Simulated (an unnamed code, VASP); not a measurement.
**Cross-check of MnAs between VASP and the unnamed code**

Wanted: the spread between two codes on one cell, functional and k mesh. The cell is taken from a series of VASP runs on this material, whose earlier steps may have relaxed, scaled or displaced it; both programs get it as it stands.

Calculated with the unnamed code; plane waves, with VASP 6.6.1 beside it; relaxation of cell and atoms at LDA, DFT+U.

### Step 1. The starting structure

The structure is hexagonal, space group P6_3/mmc (No. 194). The conventional cell has a = 3.756 Å, b = 3.756 Å, c = 5.762 Å, α = 90.00°, β = 90.00°, γ = 120.00°. As has 6 Mn at 2.60 Å nearest. Nearest to Mn lie 6 As at 2.60 Å and 2 Mn at 2.88 Å. Farther neighbours are not listed.

As a file:

```
As Mn
1.0
     3.75582    0.00000    0.00000
    -1.87791    3.25264    0.00000
     0.00000    0.00000    5.76189
As Mn
2 2
Direct
  0.33333 0.66667 0.25000
  0.66667 0.33333 0.75000
  0.00000 0.00000 0.50000
  0.00000 0.00000 0.00000
```

### Step 2. VASP: relaxation of cell and atoms, LDA, DFT+U

The relaxed volume is the usual yardstick between codes: its relative difference is about their pressure difference at one cell divided by the bulk modulus.

Lines of VASP's logs that name or quote its potential files are left out.

INCAR

```
SYSTEM = MnAs
PREC = Accurate
ENCUT = 450
EDIFF = 1E-06
NELM = 100
ISMEAR = 1
SIGMA = 0.15
LREAL = .FALSE.
ALGO = Normal
GGA = CA
NBANDS = 31
ISPIN = 2
MAGMOM = 0 0 4 4
LDAU = .TRUE.
LDAUTYPE = 2
LDAUL = -1 2
LDAUU = 0 3.9
LDAUJ = 0 0
LDAUPRINT = 1
LASPH = .TRUE.
LMAXMIX = 4
LORBIT = 11
LWAVE = .FALSE.
LCHARG = .FALSE.
KPAR = 8
IBRION = 2
NSW = 50
ISIF = 3
EDIFFG = -0.006
```

POSCAR

```
MnAs
1.0
    3.7558239686      0.0000000000      0.0000000000
   -1.8779119843      3.2526389689      0.0000000000
    0.0000000000      0.0000000000      5.7618927829
As Mn
2 2
Direct
    0.3333333333      0.6666666667      0.2500000000
    0.6666666667      0.3333333333      0.7500000000
    0.0000000000      0.0000000000      0.5000000000
    0.0000000000      0.0000000000      0.0000000000
```

KPOINTS

```
Automatic mesh
0
Gamma
12 12 6
0 0 0
```

PAW data sets: As and Mn_pv (LDA family, release 64).

Launch:

```console
$ mpirun -np 8 vasp_std
```

Numbers of over 12 decimals in the logs are rounded to 6 here.

What it wrote:

```text
[banner, memory and clock lines left out]
running    8 mpi-ranks, on    1 nodes
 distrk:  each k-point on    1 cores,    8 groups
 distr:  one band on    1 cores,    1 groups

 POSCAR found type information on POSCAR AsMn
 POSCAR found :  2 types and       4 ions
|                                                                             |
|           W    W    AA    RRRRR   N    N  II  N    N   GGGG   !!!           |
|           W    W   A  A   R    R  NN   N  II  NN   N  G    G  !!!           |
|           W    W  A    A  R    R  N N  N  II  N N  N  G       !!!           |
|           W WW W  AAAAAA  RRRRR   N  N N  II  N  N N  G  GGG   !            |
|           WW  WW  A    A  R   R   N   NN  II  N   NN  G    G                |
|           W    W  A    A  R    R  N    N  II  N    N   GGGG   !!!           |
|                                                                             |
|     For optimal performance we recommend to set                             |
|       NCORE = 2 up to number-of-cores-per-socket                            |
|     NCORE specifies how many cores store one orbital (NPAR=cpu/NCORE).      |
|     This setting can greatly improve the performance of VASP for DFT.       |
|     The default, NCORE=1 might be grossly inefficient on modern             |
|     multi-core architectures or massively parallel machines. Do your        |
|     Unfortunately you need to use the default for GW and RPA                |
|     calculations (for HF NCORE is supported but not extensively tested      |
|     yet).                                                                   |
|                                                                             |

 LDA part: xc-table for (Slater(with rela. corr.)+CA(PZ))
 , standard interpolation
 POSCAR, INCAR and KPOINTS ok, starting setup
 FFT: planning ... GRIDC
 FFT: planning ... GRID_SOFT
 FFT: planning ... GRID
 WAVECAR not read
 entering main loop
       N       E                     dE             d eps       ncg     rms          rms(c)
DAV:   1     0.328571780481E+03    0.32857E+03   -0.18000E+04 10048   0.112E+03
DAV:   2    -0.788100741287E+01   -0.33645E+03   -0.31973E+03  9655   0.343E+02
DAV:   3    -0.264858240543E+02   -0.18605E+02   -0.18261E+02 11242   0.890E+01
DAV:   4    -0.267921964771E+02   -0.30637E+00   -0.30599E+00 10117   0.112E+01
DAV:   5    -0.267962388586E+02   -0.40424E-02   -0.40423E-02 11049   0.140E+00    0.156E+01
DAV:   6    -0.268936519910E+02   -0.97413E-01   -0.18644E+01 10292   0.477E+01    0.195E+01
DAV:   7    -0.261863562849E+02    0.70730E+00   -0.39246E+00 10271   0.222E+01    0.746E+00
DAV:   8    -0.262315733823E+02   -0.45217E-01   -0.27038E-01 10752   0.413E+00    0.429E+00
DAV:   9    -0.261993701995E+02    0.32203E-01   -0.46657E-02 11231   0.196E+00    0.156E+00
DAV:  10    -0.262190050469E+02   -0.19635E-01   -0.17257E-02 10942   0.140E+00    0.298E-01
DAV:  11    -0.262195160061E+02   -0.51096E-03   -0.18139E-03 10720   0.299E-01    0.140E-01
DAV:  12    -0.262195834707E+02   -0.67465E-04   -0.10984E-04 10091   0.873E-02    0.626E-02
DAV:  13    -0.262196045719E+02   -0.21101E-04   -0.67255E-05 11168   0.484E-02    0.385E-02
DAV:  14    -0.262196143697E+02   -0.97979E-05   -0.77300E-06 10842   0.241E-02    0.207E-02
DAV:  15    -0.262196162167E+02   -0.18470E-05   -0.30760E-06  8899   0.141E-02    0.582E-03
DAV:  16    -0.262196164699E+02   -0.25318E-06   -0.93896E-07  5333   0.658E-03
   1 F= -.26219616E+02 E0= -.26219804E+02  d E =-.262196E+02  mag=     7.9294
[...]
2 F= -.26220842E+02 E0= -.26221099E+02  d E =-.122599E-02  mag=     7.9225
[...]
3 F= -.26220852E+02 E0= -.26221118E+02  d E =-.123516E-02  mag=     7.9213
[...]
4 F= -.26220856E+02 E0= -.26221119E+02  d E =-.123957E-02  mag=     7.9217
[...]
5 F= -.26221237E+02 E0= -.26221552E+02  d E =-.381241E-03  mag=     7.9294
[...]
6 F= -.26221274E+02 E0= -.26221616E+02  d E =-.417921E-03  mag=     7.9344
 curvature:  -0.98 expect dE=-0.405E-04 dE for cont linesearch -0.118E-04
 ZBRENT: interpolating
 opt :   1.5676  next Energy=   -26.221284 (dE=-0.428E-03)
 bond charge predicted
       N       E                     dE             d eps       ncg     rms          rms(c)
DAV:   1    -0.262214495120E+02   -0.17477E-03   -0.42604E-03 10859   0.503E-01    0.117E-01
DAV:   2    -0.262213251201E+02    0.12439E-03   -0.45324E-04 10341   0.253E-01    0.104E-01
DAV:   3    -0.262213021945E+02    0.22926E-04   -0.28613E-05 10173   0.627E-02    0.312E-02
DAV:   4    -0.262212887203E+02    0.13474E-04   -0.19677E-05 11104   0.263E-02    0.146E-02
DAV:   5    -0.262212859891E+02    0.27312E-05   -0.59288E-06  9932   0.243E-02    0.621E-03
DAV:   6    -0.262212858928E+02    0.96262E-07   -0.77185E-07  4768   0.620E-03
   7 F= -.26221286E+02 E0= -.26221622E+02  d E =-.429858E-03  mag=     7.9331
 curvature:  -0.86 expect dE=-0.889E-06 dE for cont linesearch -0.433E-06
 trial: gam= 0.00000 g(F)=  0.391E-48 g(S)=  0.104E-05 ort =-0.183E-04 (trialstep = 0.113E+01)
 search vector abs. value=  0.104E-05
 reached required accuracy - stopping structural energy minimisation
```

OUTCAR, selected parts (step 2):

```text
ion  position               nearest neighbor table
   1  0.333  0.667  0.250-   3 2.60   4 2.60   3 2.60   4 2.60   3 2.60   4 2.60
   2  0.667  0.333  0.750-   3 2.60   4 2.60   3 2.60   4 2.60   3 2.60   4 2.60
   3  0.000  0.000  0.500-   1 2.60   2 2.60   1 2.60   2 2.60   2 2.60   1 2.60   4 2.88   4 2.88

  LATTYP: Found a hexagonal cell.
 ALAT       =     3.7558239686
 C/A-ratio  =     1.5341221610

 Subroutine GETGRP returns: Found 24 space group operations
 (whereof 12 operations were pure point group operations)

The static configuration has the point symmetry D_3d.
 The point group associated with its full space group is D_6h.

 Found     76 irreducible k-points:

   k-points           NKPTS =     76   k-points in BZ     NKDIM =     76   number of bands    NBANDS=     31

   dimension x,y,z NGX =    28 NGY =   28 NGZ =   40
   dimension x,y,z NGXF=    56 NGYF=   56 NGZF=   80

   ENCUT  =  450.0 eV  33.07 Ry    5.75 a.u.   6.50  6.50  9.97*2*pi/ulx,y,z

   NELECT =      36.0000    total number of electrons

 k-points in reciprocal lattice and weights: Automatic mesh
   0.00000000  0.00000000  0.00000000       0.001
   0.08333333 -0.00000000  0.00000000       0.007
   0.16666667 -0.00000000  0.00000000       0.007
   0.25000000  0.00000000  0.00000000       0.007
   0.33333333 -0.00000000  0.00000000       0.007
   0.41666667 -0.00000000  0.00000000       0.007
   0.50000000  0.00000000  0.00000000       0.003
   0.08333333  0.08333333  0.00000000       0.007
   0.16666667  0.08333333  0.00000000       0.014
[...]
0.33333333  0.25000000  0.50000000       0.014
   0.33333333  0.33333333  0.50000000       0.002

atom =   3  type =  2  l = 2

 onsite density matrix

spin component  1

[...]
0.0837  0.0000  0.0000 -0.0653 -0.0000
  0.0000  0.1255  0.0000 -0.0000 -0.0653
  0.0000  0.0000  0.0687  0.0000 -0.0000
 -0.0653 -0.0000  0.0000  0.1255  0.0000
 -0.0000 -0.0653 -0.0000  0.0000  0.0837

 occupancies and eigenvectors

  o =  0.0360  v =  0.0000  0.0000  0.0000  0.0000  0.0000  0.0000 -0.5896 -0.0000  0.0000 -0.8077      0.0000  0.0000  0.0000  0.0000  0.0000  0.0000  0.0000  0.0000  0.0000  0.0000
  o =  0.0360  v =  0.0000  0.0000  0.0000  0.0000  0.0000 -0.8077 -0.0000 -0.0000 -0.5896 -0.0000      0.0000  0.0000  0.0000  0.0000  0.0000  0.0000  0.0000  0.0000  0.0000  0.0000
  o =  0.0687  v =  0.0000  0.0000  0.0000  0.0000  0.0000 -0.0000  0.0000 -1.0000 -0.0000  0.0000      0.0000  0.0000  0.0000  0.0000  0.0000  0.0000  0.0000  0.0000  0.0000  0.0000
  o =  0.1731  v =  0.0000  0.0000  0.0000  0.0000  0.0000 -0.0000  0.8077  0.0000  0.0000 -0.5896      0.0000  0.0000  0.0000  0.0000  0.0000  0.0000  0.0000  0.0000  0.0000  0.0000
  o =  0.1731  v =  0.0000  0.0000  0.0000  0.0000  0.0000 -0.5896 -0.0000 -0.0000  0.8077  0.0000      0.0000  0.0000  0.0000  0.0000  0.0000  0.0000  0.0000  0.0000  0.0000  0.0000
  o =  0.8722  v =  0.0000  0.8194 -0.0000  0.0000 -0.5732  0.0000  0.0000  0.0000  0.0000  0.0000      0.0000  0.0000  0.0000  0.0000  0.0000  0.0000  0.0000  0.0000  0.0000  0.0000
  o =  0.8722  v =  0.5732  0.0000  0.0000 -0.8194 -0.0000  0.0000  0.0000  0.0000  0.0000  0.0000      0.0000  0.0000  0.0000  0.0000  0.0000  0.0000  0.0000  0.0000  0.0000  0.0000
  o =  0.9181  v =  0.0000  0.0000  1.0000  0.0000  0.0000  0.0000  0.0000  0.0000  0.0000  0.0000      0.0000  0.0000  0.0000  0.0000  0.0000  0.0000  0.0000  0.0000  0.0000  0.0000
  o =  0.9191  v =  0.0000  0.5732 -0.0000  0.0000  0.8194  0.0000  0.0000  0.0000  0.0000  0.0000      0.0000  0.0000  0.0000  0.0000  0.0000  0.0000  0.0000  0.0000  0.0000  0.0000
  o =  0.9191  v = -0.8194  0.0000  0.0000 -0.5732 -0.0000  0.0000  0.0000  0.0000  0.0000  0.0000      0.0000  0.0000  0.0000  0.0000  0.0000  0.0000  0.0000  0.0000  0.0000  0.0000

 average (electrostatic) potential at core
       1 -51.2087       2 -51.2087       3 -69.2119       4 -69.2119

 E-fermi :   6.6145

 spin component 1
 k-point     1 :       0.0000    0.0000    0.0000
  band No.  band energies     occupation
    ...
     15       1.9954      1.00000
     16       1.9954      1.00000
     17       2.6213      1.00000
     18       2.6213      1.00000
     19       3.9148      1.00000
     20       7.0490     -0.00016
     21       7.0490     -0.00016
     22       7.8833     -0.00000
     23       8.6095     -0.00000
     24       8.6095     -0.00000
    ...

 k-point     2 :       0.0833   -0.0000    0.0000
  band No.  band energies     occupation
    ...
     16       2.0200      1.00000
     17       2.5958      1.00000
     18       2.6191      1.00000
     19       3.9065      1.00000
     20       6.3653      1.02025
     21       6.8242     -0.03184
     22       7.9440     -0.00000
     23       7.9959     -0.00000
     24       8.6519     -0.00000
     25      10.8244      0.00000
    ...

 k-point     3 :       0.1667   -0.0000    0.0000
  band No.  band energies     occupation
    ...
     17       2.5364      1.00000
     18       2.6129      1.00000
     19       3.8801      1.00000
     20       5.1244      1.00000
     21       6.2953      1.00517
     22       7.0310     -0.00031
     23       8.0421     -0.00000
     24       8.7279     -0.00000
     25      11.3188      0.00000
     26      12.4398      0.00000
    ...

 k-point     4 :       0.2500    0.0000    0.0000
  band No.  band energies     occupation
    ...
     18       2.6045      1.00000
     19       3.8271      1.00000
     20       4.0336      1.00000
     21       5.6734      1.00000
     22       6.0603      1.00000
     23       7.9357     -0.00000
     24       8.7926     -0.00000
     25      11.0803      0.00000
     26      12.1979      0.00000
     27      12.2427      0.00000
    ...

 k-point     5 :       0.3333   -0.0000    0.0000
  band No.  band energies     occupation
    ...
     18       2.5965      1.00000
     19       3.3336      1.00000
     20       3.7191      1.00000
     21       5.0931      1.00000
     22       5.1875      1.00000
     23       7.4332     -0.00000
     24       8.8388     -0.00000
     25      10.8071      0.00000
     26      11.6249      0.00000
     27      11.7550      0.00000
    ...

 k-point     6 :       0.4167   -0.0000    0.0000
  band No.  band energies     occupation
    ...
     18       2.5911      1.00000
     19       2.9380      1.00000
     20       3.4955      1.00000
     21       4.5358      1.00000
     22       4.6595      1.00000
     23       6.8020     -0.03536
     24       8.8663     -0.00000
     25      10.6879      0.00000
     26      11.1304      0.00000
     27      11.7423      0.00000
    ...

  Total       -0.0034722     -0.0034722     -0.0078795      0.0000000      0.0000000      0.0000000
  in kB       -0.0793488     -0.0793488     -0.1800677      0.0000000      0.0000000      0.0000000
  external PRESSURE =      -0.1129217 kB  Pullay stress =       0.0000000 kB

  energy-cutoff  :      450.00
  volume of cell :       70.11
      direct lattice vectors                 reciprocal lattice vectors
     3.737998036  0.000000000  0.000000000     0.267522880  0.154454407  0.000000000
    -1.868999018  3.237201259  0.000000000    -0.000000000  0.308908814 -0.000000000
    -0.000000000  0.000000000  5.793817539     0.000000000 -0.000000000  0.172597772

 POSITION                                       TOTAL-FORCE (eV/Angst)
 -----------------------------------------------------------------------------------
     -0.00000      2.15813      1.44845        -0.000000     -0.000000     -0.000000
      1.86900      1.07907      4.34536        -0.000000      0.000000      0.000000
     -0.00000      0.00000      2.89691         0.000000     -0.000000      0.000000
      0.00000      0.00000      0.00000         0.000000      0.000000      0.000000
 -----------------------------------------------------------------------------------
    total drift:                               -0.000000      0.000000      0.000000

  FREE ENERGIE OF THE ION-ELECTRON SYSTEM (eV)
  ---------------------------------------------------
  free  energy   TOTEN  =       -26.2212858928 eV

  energy  without entropy=      -26.2222931324  energy(sigma->0) =      -26.22162164

 reached required accuracy - stopping structural energy minimisation

 total charge
# of ion       s       p       d       tot
------------------------------------------
    1        1.247   1.554   0.036   2.836
    2        1.247   1.554   0.036   2.836
    3        0.293   6.253   4.966  11.512
    4        0.293   6.253   4.966  11.512
--------------------------------------------------
tot          3.080  15.614  10.003  28.697

 magnetization (x)
# of ion       s       p       d       tot
------------------------------------------
    1        0.019  -0.201   0.010  -0.172
    2        0.019  -0.201   0.010  -0.172
    3        0.036   0.027   4.005   4.068
    4        0.036   0.027   4.005   4.068
--------------------------------------------------
tot          0.110  -0.347   8.030   7.793

[... 6 further parts left out ...]
```

A U on the itinerant d states of such a compound is hard to justify; it moves the bands at the Fermi level and favours large moments.

(Part 1 of 2 ends here.)

[Lines on the potential files, build, host, timing and source positions are cut from VASP's logs without a mark.]

[Logs are printed without paths, hosts, clocks, repeated set-up lines and the standing remarks that a program may print on its own settings, such as how far it seeks lower states.]

[Hosts, paths, dates, database ids (printed as entryN), source tags and the programs' standing remarks are cut or masked in the printed files.]
